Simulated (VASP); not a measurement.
# MoOs (P-6m2) in VASP: further runs

Aim: see how the results for MoOs move with the level of theory and the settings. Levels: BLYP, PBEsol, r2SCAN. Tasks: single point.

Program: VASP 6.6.1. These are calculated values, not measurements. Logs are shortened: lines on timing, memory, paths and dates and some standing lists are left out, and cuts for length are marked.

## 1. Starting point

Symmetry: P-6m2, No. 187, hexagonal system. Conventional cell: a = 2.782 Å, b = 2.782 Å, c = 4.507 Å, α = 90.00°, β = 90.00°, γ = 120.00°. Around Mo (site symmetry -6m2) lie 6 Os at 2.77 Å and 6 Mo at 2.78 Å. Os (site symmetry -6m2) is surrounded by 6 Mo at 2.77 Å and 6 Os at 2.78 Å.

The cell comes from a database or a generator and needn't be the stable form of this composition.

## 2. Single point, BLYP

File INCAR:

```
SYSTEM = MoOs
AGGAC = 1.0 ; AGGAX = 1.0
ALDAC = 0.0 ; ALDAX = 1.0
ALGO = Normal ; EDIFF = 1E-6
ENCUT = 520 ; GGA = B5
ISIF = 2 ; ISMEAR = -1
LASPH = .True. ; LCHARG = .False.
LREAL = .False. ; LWAVE = .False.
NBANDS = 18 ; NELM = 100
PREC = Accurate ; SIGMA = 0.1
```

File KPOINTS:

```
k-points
0
Gamma
  9 9 5
  0 0 0
```

File POSCAR:

```
MoOs
1.0
    2.7817556900      0.0000000000      0.0000000000
   -1.3908778400      2.4090710900      0.0000000000
    0.0000000000      0.0000000000      4.5070550000
Mo Os
1 1
Direct
    0.6666666667      0.3333333333      0.5000000000
    0.3333333333      0.6666666667      0.0000000000
```

Potentials or basis: VASP PAW PBE potentials, release 64 (Mo_sv, Os).

Started as:

```console
$ cat potpaw_PBE.64/Mo_sv/POTCAR potpaw_PBE.64/Os/POTCAR > POTCAR
$ mpirun -np 1 vasp_std > vasp.out
```

OUTCAR:

```text
SYSTEM = MoOs
   EDIFF = 1E-6
   ENCUT = 520
   GGA = B5
   ISIF = 2
   ISMEAR = -1
   LASPH = .True.
   LREAL = .False.
   NELM = 100
   PREC = Accurate

 ion  position               nearest neighbor table
   1  0.667  0.333  0.500-   2 2.77   2 2.77   2 2.77   2 2.77   2 2.77   2 2.77
   2  0.333  0.667  0.000-   1 2.77   1 2.77   1 2.77   1 2.77   1 2.77   1 2.77

  LATTYP: Found a hexagonal cell.
 ALAT       =     2.7817556900
 C/A-ratio  =     1.6202195672

  Lattice vectors:

 A1 = (   2.7817556900,   0.0000000000,   0.0000000000)
 A2 = (  -1.3908778400,   2.4090710900,   0.0000000000)
 A3 = (   0.0000000000,   0.0000000000,   4.5070550000)

Analysis of symmetry for initial positions (statically):
=====================================================================
 Subroutine PRICEL returns:
 Original cell was already a primitive cell.

 Routine SETGRP: Setting up the symmetry group for a
 hexagonal supercell.

 Subroutine GETGRP returns: Found 12 space group operations
 (whereof 12 operations were pure point group operations)
 out of a pool of 24 trial point group operations.

The static configuration has the point symmetry D_3h.

Analysis of symmetry for dynamics (positions and initial velocities):
=====================================================================
 Subroutine PRICEL returns:
 Original cell was already a primitive cell.

 Routine SETGRP: Setting up the symmetry group for a
 hexagonal supercell.

 Subroutine GETGRP returns: Found 12 space group operations
 (whereof 12 operations were pure point group operations)
 out of a pool of 24 trial point group operations.

The dynamic configuration has the point symmetry D_3h.

 Subroutine INISYM returns: Found 12 space group operations
 (whereof 12 operations are pure point group operations),
 and found     1 'primitive' translations

----------------------------------------------------------------------------------------

                                     Primitive cell

  volume of cell :      30.2038

  direct lattice vectors                    reciprocal lattice vectors
     2.781755690  0.000000000  0.000000000     0.359485200  0.207548877  0.000000000
    -1.390877840  2.409071090  0.000000000     0.000000000  0.415097755  0.000000000
     0.000000000  0.000000000  4.507055000     0.000000000  0.000000000  0.221874373
[... 74 lines left out ...]
 SYSTEM =  MoOs
   PREC   = accura    normal or accurate (medium, high low for compatibility)
   ISTART =      0    job   : 0-new  1-cont  2-samecut
   ICHARG =      2    charge: 1-file 2-atom 10-const
   ISPIN  =      1    spin polarized calculation?
   LNONCOLLINEAR =      F non collinear calculations
   LSORBIT =      F    spin-orbit coupling
   LASPH  =      T    aspherical Exc in radial PAW
   ENCUT  =  520.0 eV  38.22 Ry    6.18 a.u.   5.17  5.17  8.38*2*pi/ulx,y,z
   NELM   =    100;   NELMIN=  2; NELMDL= -5     # of ELM steps
   EDIFF  = 0.1E-05   stopping-criterion for ELM
   LREAL  =      F    real-space projection
   EDIFFG = 0.1E-04   stopping-criterion for IOM
   NSW    =      0    number of steps for IOM
   IBRION =     -1    ionic relax: 0-MD 1-quasi-New 2-CG
   NFREE  =      0    steps in history (QN), initial steepest desc. (CG)
   ISIF   =      2    stress and relaxation
   ISYM   =      2    0-nonsym 1-usesym 2-fastsym
   POTIM  = 0.5000    time-step for ionic-motion
   TEBEG  =    0.0;   TEEND  =   0.0 temperature during run
   PSTRESS=    0.0 pullay stress
   NELECT =      22.0000    total number of electrons
   NUPDOWN=      -1.0000    fix difference up-down
   EMIN   =  10.00;   EMAX   =-10.00  energy-range for DOS
   EFERMI =   0.00;   METHOD = LEGACY
   ISMEAR =    -1;   SIGMA  =   0.10  broadening in eV -4-tet -1-fermi 0-gaus
   EFERMI_NEDOS =   21; number of points for ismear=-14 and -15
   IALGO  =     38    algorithm
   IMIX   =      4    mixing-type and parameters
     AMIX     =   0.40;   BMIX     =  1.00
     AMIX_MAG =   1.60;   BMIX_MAG =  1.00
  volume/ion in A,a.u.               =      15.10       101.91
  Fermi-wavevector in a.u.,A,eV,Ry     =   1.472975  2.783518 29.519934  2.169654
  Thomas-Fermi vector in A             =   2.587924
   LORBIT       =      0    0 simple, 1 ext, 2 COOP (PROOUT), +10 PAW based schemes
   GGA     = B5    functional components
   LHFCALC =     F    Hartree Fock is set to
   AEXX    =    0.0000 exact exchange contribution
   IVDW    =     0    specifies the selected vdW correction
   LEPSILON=     F    determine dielectric tensor
   LRPA    =     F    only Hartree local field effects (RPA)
 non-spin polarized calculation
  energy-cutoff  :      520.00
  volume of cell :       30.20
 maximum number of plane-waves:       827
 NGX is ok and might be reduce to    24
   NGX = 11   NGY = 11   NGZ = 17

 number of electron      22.0000001 magnetization

 Free energy of the ion-electron system (eV)
  ---------------------------------------------------
  ext. energy  EPLUGINS =         0.00000000
  ---------------------------------------------------
  free energy    TOTEN  =       -19.06874727 eV

  energy without entropy =      -19.01439269  energy(sigma->0) =      -19.04156998

 E-fermi :  10.9930     XC(G=0): -12.9116

 val. band max:       10.9874728259   @ k =   0.4444  -0.0000   0.4000
 cond. band min:      11.0393533903   @ k =   0.3333   0.2222   0.4000
 fundamental gap:      0.0518805644
 Fermi energy:        10.9929532984

 k-point     1 :       0.0000    0.0000    0.0000
  band No.  band energies     occupation
      1     -49.6588      2.00000
      2     -23.9460      2.00000
      3     -23.2105      2.00000
      4     -23.2105      2.00000
      5       2.3397      2.00000
      6       5.3566      2.00000
[... 481 lines left out ...]
      5       6.4191      2.00000
      6       7.0563      2.00000
[... 10 lines left out ...]
     17      20.0033      0.00000
     18      24.0948      0.00000

 [... further k-points ...]
[... 5 lines left out ...]
  --------------------------------------------------------------------------------------
  -------------------------------------------------------------------------------------
  Total        2.4341355      2.4341355      2.1027237      0.0000000     -0.0000000     -0.0000000
  in kB      129.1201060    129.1201055    111.5401798      0.0000003     -0.0000000     -0.0000000
  external PRESSURE =     123.2601304 kB  Pullay stress =       0.0000000 kB

 VOLUME and BASIS-vectors are now :
 -----------------------------------------------------------------------------
  energy-cutoff  :      520.00
  volume of cell :       30.20
      direct lattice vectors                 reciprocal lattice vectors
     2.781755690  0.000000000  0.000000000     0.359485200  0.207548877  0.000000000
    -1.390877840  2.409071090  0.000000000     0.000000000  0.415097755  0.000000000
     0.000000000  0.000000000  4.507055000     0.000000000  0.000000000  0.221874373

 POSITION                                       TOTAL-FORCE (eV/Angst)
 -----------------------------------------------------------------------------------
      1.39088      0.80302      2.25353        -0.000000      0.000000      0.000000
      0.00000      1.60605      0.00000         0.000000     -0.000000      0.000000
 -----------------------------------------------------------------------------------
    total drift:                               -0.000000      0.000000      0.000000

  FREE ENERGIE OF THE ION-ELECTRON SYSTEM (eV)
  ---------------------------------------------------
  free  energy   TOTEN  =       -19.0687472715 eV

  energy  without entropy=      -19.0143926927  energy(sigma->0) =      -19.04156998
```

OSZICAR:

```text
N       E                     dE             d eps       ncg     rms          rms(c)
DAV:   1     0.195572239871E+03    0.19557E+03   -0.13135E+04  1296   0.124E+03
DAV:   2    -0.149204163932E+02   -0.21049E+03   -0.20465E+03  1362   0.395E+02
DAV:   3    -0.202422172370E+02   -0.53218E+01   -0.52211E+01  1552   0.625E+01
DAV:   4    -0.202843076758E+02   -0.42090E-01   -0.42038E-01  1432   0.571E+00
DAV:   5    -0.202845811626E+02   -0.27349E-03   -0.27347E-03  1450   0.493E-01    0.200E+01
DAV:   6    -0.194355762302E+02    0.84900E+00   -0.37003E+00  1910   0.126E+01    0.772E+00
DAV:   7    -0.196079317756E+02   -0.17236E+00   -0.67850E+00  1600   0.135E+01    0.657E+00
DAV:   8    -0.190722616276E+02    0.53567E+00   -0.31508E+00  1664   0.863E+00    0.100E+00
DAV:   9    -0.190708390581E+02    0.14226E-02   -0.87190E-02  1376   0.186E+00    0.625E-01
DAV:  10    -0.190690917868E+02    0.17473E-02   -0.54740E-03  1428   0.529E-01    0.208E-01
DAV:  11    -0.190687560750E+02    0.33571E-03   -0.21231E-03  1462   0.233E-01    0.904E-02
DAV:  12    -0.190687490634E+02    0.70116E-05   -0.11583E-04  1392   0.953E-02    0.304E-02
DAV:  13    -0.190687480408E+02    0.10225E-05   -0.20996E-06  1130   0.101E-02    0.164E-02
DAV:  14    -0.190687472715E+02    0.76929E-06   -0.82246E-07   716   0.697E-03
   1 F= -.19068747E+02 E0= -.19041570E+02  d E =-.543546E-01
```

Wall time 20 s (1 thread of Intel Xeon 6975P-C (Granite Rapids), shared host); peak memory 0.16 GiB.

What came out:

```yaml
Free_energy: -19.0687 eV
Pressure: 12.3 GPa
Band_gap_on_the_k_mesh: none (metal or under the smearing width)
```

Levels at points of the mesh, in eV from the Fermi level:
```
           k point  band 9  band 10  band 11  band 12  band 13  band 14
(0.00, 0.00, 0.00)   -1.63    -0.46    -0.46    -0.26    -0.26     1.24
```

Caveat: the PAW data sets were made with another functional, which shifts forces and pressure a little.

## 3. Single point, PBEsol

File INCAR:

```
SYSTEM = MoOs
PREC     = Accurate       ! precision mode
ENCUT    = 520            ! plane-wave cutoff, eV
EDIFF    = 1E-6           ! SCF threshold, eV
ISMEAR   = -1             ! smearing method
SIGMA    = 0.1            ! smearing width, eV
LREAL    = .FALSE.        ! projectors in reciprocal space
LASPH    = .TRUE.         ! aspherical terms in the spheres
NELM     = 100            ! most SCF steps
ALGO     = Normal         ! electronic algorithm
ISIF     = 2              ! what is computed and relaxed
LWAVE    = .FALSE.        ! write WAVECAR
LCHARG   = .FALSE.        ! write CHGCAR
GGA      = PS             ! functional
NBANDS   = 18             ! bands
```

File KPOINTS:

```
Automatic mesh
0
G
  9 9 5
  0 0 0
```

POSCAR is that of step 2.

Potentials or basis: VASP PAW PBE potentials, release 64 (Mo_sv, Os).

Started as:

```console
$ cat potpaw_PBE.64/Mo_sv/POTCAR potpaw_PBE.64/Os/POTCAR > POTCAR
$ mpirun -np 1 vasp_std > vasp.out
```

Run time: 12 s. Hardware: 1 thread of Intel Xeon 6975P-C (Granite Rapids), shared host; peak memory 0.16 GiB.

Results (log left out):

* Free energy: -23.8757 eV
* Pressure: -11.0 GPa
* Band gap on the k mesh: none (metal or under the smearing width)

Stress tensor (GPa, compression positive):
```
-10.51   0.00   0.00
  0.00 -10.51   0.00
  0.00   0.00 -12.06
```

Levels at points of the mesh, in eV from the Fermi level:
```csv
k point,band 9,band 10,band 11,band 12,band 13,band 14
"(0.00, 0.00, 0.00)",-1.56,-0.38,-0.38,-0.18,-0.18,0.96
```

Caveat: the PAW data sets were made with another functional, which shifts forces and pressure a little.

## 4. Single point, r2SCAN

POSCAR is that of step 3.

File INCAR.step1:

```
ALGO = Normal
EDIFF = 1E-4
ENCUT = 520
GGA = PE
ISMEAR = -1
LASPH = True
LCHARG = False
LREAL = False
LWAVE = True
NBANDS = 18
NELM = 100
PREC = Accurate
SIGMA = 0.1
```

File INCAR.step2:

```
ALGO = Normal
EDIFF = 1E-6
ENCUT = 520
ISIF = 2
ISMEAR = -1
ISTART = 1
LASPH = True
LCHARG = True
LELF = True
LMIXTAU = True
LREAL = False
LVHAR = True
LWAVE = False
METAGGA = R2SCAN
NBANDS = 18
NELM = 100
PREC = Accurate
SIGMA = 0.1
```

File KPOINTS:

```
k-points
0
Gamma
  9 9 5
```

Potentials or basis: VASP PAW PBE potentials, release 64 (Mo_sv, Os).

Started as:

```console
$ cat potpaw_PBE.64/Mo_sv/POTCAR potpaw_PBE.64/Os/POTCAR > POTCAR
$ cp INCAR.step1 INCAR
$ mpirun -np 1 vasp_std > vasp.out
$ cp INCAR.step2 INCAR
$ mpirun -np 1 vasp_std > vasp.out
```

OUTCAR:

```text
EDIFF = 1E-6
   ENCUT = 520
   ISIF = 2
   ISMEAR = -1
   ISTART = 1
   LASPH = True
   LREAL = False
   METAGGA = R2SCAN
   NELM = 100
   PREC = Accurate

 ion  position               nearest neighbor table
   1  0.667  0.333  0.500-   2 2.77   2 2.77   2 2.77   2 2.77   2 2.77   2 2.77
   2  0.333  0.667  0.000-   1 2.77   1 2.77   1 2.77   1 2.77   1 2.77   1 2.77

  LATTYP: Found a hexagonal cell.
 ALAT       =     2.7817556900
 C/A-ratio  =     1.6202195672

  Lattice vectors:

 A1 = (   2.7817556900,   0.0000000000,   0.0000000000)
 A2 = (  -1.3908778400,   2.4090710900,   0.0000000000)
 A3 = (   0.0000000000,   0.0000000000,   4.5070550000)

Analysis of symmetry for initial positions (statically):
=====================================================================
 Subroutine PRICEL returns:
 Original cell was already a primitive cell.

 Routine SETGRP: Setting up the symmetry group for a
 hexagonal supercell.

 Subroutine GETGRP returns: Found 12 space group operations
 (whereof 12 operations were pure point group operations)
 out of a pool of 24 trial point group operations.
[... 156 lines left out ...]
  ---------------------------------------------------
  ext. energy  EPLUGINS =         0.00000000
  ---------------------------------------------------
  free energy    TOTEN  =       -78.91655887 eV

  energy without entropy =      -78.86807526  energy(sigma->0) =      -78.89231707

 E-fermi :  10.2486     XC(G=0): -14.8543

 val. band max:       10.1974730344   @ k =   0.1111   0.1111   0.0000
 cond. band min:      10.2631328242   @ k =   0.3333   0.3333   0.0000
 fundamental gap:      0.0656597898
 Fermi energy:        10.2485983444

 k-point     1 :       0.0000    0.0000    0.0000
  band No.  band energies     occupation
      1     -52.4921      2.00000
      2     -25.9079      2.00000
      3     -25.1431      2.00000
      4     -25.1431      2.00000
      5       1.0181      2.00000
      6       4.2831      2.00000
[... 481 lines left out ...]
      5       5.4454      2.00000
      6       6.0973      2.00000
[... 10 lines left out ...]
     17      19.5035      0.00000
     18      23.8711      0.00000

 [... further k-points ...]
[... 5 lines left out ...]
  --------------------------------------------------------------------------------------
  -------------------------------------------------------------------------------------
  Total       -1.1084858     -1.1084858     -1.3080826     -0.0000000      0.0000000     -0.0000000
  in kB      -58.8002605    -58.8002603    -69.3879872     -0.0000001      0.0000000     -0.0000000
  external PRESSURE =     -62.3295027 kB  Pullay stress =       0.0000000 kB

 VOLUME and BASIS-vectors are now :
 -----------------------------------------------------------------------------
  energy-cutoff  :      520.00
  volume of cell :       30.20
      direct lattice vectors                 reciprocal lattice vectors
     2.781755690  0.000000000  0.000000000     0.359485200  0.207548877  0.000000000
    -1.390877840  2.409071090  0.000000000     0.000000000  0.415097755  0.000000000
     0.000000000  0.000000000  4.507055000     0.000000000  0.000000000  0.221874373

 POSITION                                       TOTAL-FORCE (eV/Angst)
 -----------------------------------------------------------------------------------
      1.39088      0.80302      2.25353        -0.000000      0.000000      0.000000
      0.00000      1.60605      0.00000         0.000000     -0.000000      0.000000
 -----------------------------------------------------------------------------------
    total drift:                               -0.000000      0.000000      0.000000

  FREE ENERGIE OF THE ION-ELECTRON SYSTEM (eV)
  ---------------------------------------------------
  free  energy   TOTEN  =       -78.9165588693 eV

  energy  without entropy=      -78.8680752611  energy(sigma->0) =      -78.89231707
```

OUTCAR.step1:

```text
EDIFF = 1E-4
   ENCUT = 520
   GGA = PE
   ISMEAR = -1
   LASPH = True
[... 727 lines left out ...]
      1.39088      0.80302      2.25353        -0.000000      0.000000      0.000000
      0.00000      1.60605      0.00000         0.000000     -0.000000      0.000000
 -----------------------------------------------------------------------------------
    total drift:                               -0.000000      0.000000      0.000000

  FREE ENERGIE OF THE ION-ELECTRON SYSTEM (eV)
  ---------------------------------------------------
  free  energy   TOTEN  =       -22.0789180631 eV

  energy  without entropy=      -22.0260413313  energy(sigma->0) =      -22.05247970
```

OSZICAR.step1:

```text
N       E                     dE             d eps       ncg     rms          rms(c)
DAV:   1     0.191613285632E+03    0.19161E+03   -0.13104E+04  1296   0.124E+03
DAV:   2    -0.181493461673E+02   -0.20976E+03   -0.20403E+03  1362   0.394E+02
DAV:   3    -0.234410282977E+02   -0.52917E+01   -0.51899E+01  1552   0.623E+01
DAV:   4    -0.234829535538E+02   -0.41925E-01   -0.41862E-01  1420   0.567E+00
DAV:   5    -0.234832411330E+02   -0.28758E-03   -0.28756E-03  1482   0.495E-01    0.203E+01
DAV:   6    -0.224791737367E+02    0.10041E+01   -0.38729E+00  1902   0.131E+01    0.776E+00
DAV:   7    -0.226254938011E+02   -0.14632E+00   -0.67628E+00  1588   0.137E+01    0.623E+00
DAV:   8    -0.220837227960E+02    0.54177E+00   -0.30925E+00  1682   0.860E+00    0.103E+00
DAV:   9    -0.220821542014E+02    0.15686E-02   -0.10153E-01  1376   0.199E+00    0.600E-01
DAV:  10    -0.220792254540E+02    0.29287E-02   -0.93299E-03  1456   0.611E-01    0.212E-01
DAV:  11    -0.220789288985E+02    0.29656E-03   -0.20547E-03  1504   0.239E-01    0.907E-02
DAV:  12    -0.220789180631E+02    0.10835E-04   -0.16250E-04   742   0.110E-01
   1 F= -.22078918E+02 E0= -.22052480E+02  d E =-.528767E-01
```

Run time: 43 s. Hardware: 1 thread of Intel Xeon 6975P-C (Granite Rapids), shared host; peak memory 0.17 GiB.

What came out:

```yaml
Free_energy: -78.9166 eV
Pressure: -6.2 GPa
Band_gap_on_the_k_mesh: none (metal or under the smearing width)
```

Caveat: the PAW data sets were made with another functional, which shifts forces and pressure a little.

## 5. The runs side by side

| level | gap on the mesh (eV) | pressure (GPa) |
| --- | --- | --- |
| BLYP | none | 12.3 |
| PBEsol | none | -11.0 |
| r2SCAN | none | -6.2 |

Alike in all rows: task single point; potentials or basis VASP PAW PBE potentials, release 64 (Mo_sv, Os); no spin polarisation; cell as given; k mesh 9 × 9 × 5; cutoff (eV) 520; smearing fermi-dirac 0.1 eV.

Every run on the cell as given and a fine mesh finds a metal. The pressure there spans -11.0 GPa (PBEsol) to 12.3 GPa (BLYP); a positive pressure means that this level wants a larger cell, a negative one a smaller.

Caveats: the PAW data sets were made with another functional, which shifts forces and pressure a little.

Absolute energies hang on the potentials; compare differences alone.
